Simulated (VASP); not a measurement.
Energy against volume of Cu3Au (L1_2). Method: vdW-DF2, VASP's PBE PAW potentials (set 64) (plane waves; VASP).

```json
[
 {"V (Å³/atom)": "14.195", "E (eV/atom)": "-0.31794"},
 {"V (Å³/atom)": "14.648", "E (eV/atom)": "-0.33187"},
 {"V (Å³/atom)": "15.102", "E (eV/atom)": "-0.33568"},
 {"V (Å³/atom)": "15.555", "E (eV/atom)": "-0.33108"},
 {"V (Å³/atom)": "16.008", "E (eV/atom)": "-0.31956"}
]
```

Fit a third-order Birch-Murnaghan equation of state.

volume per atom: 15.07 Å³/atom
bulk modulus: 99.8 GPa
pressure derivative of the bulk modulus: 5.31
lattice constant a: 3.921 Å

Measured: a 3.750 Å (computed value off by +4.6 %), as given by Niraj K. Nepal et al., Physical Review B (2019), arXiv:1905.09348. The calculation is for a static lattice, while the measured a holds thermal and zero-point effects, which are part of the difference.

The compound is Cu3Au in the L1_2 structure. It was relaxed first, which changed the volume by +14 %.
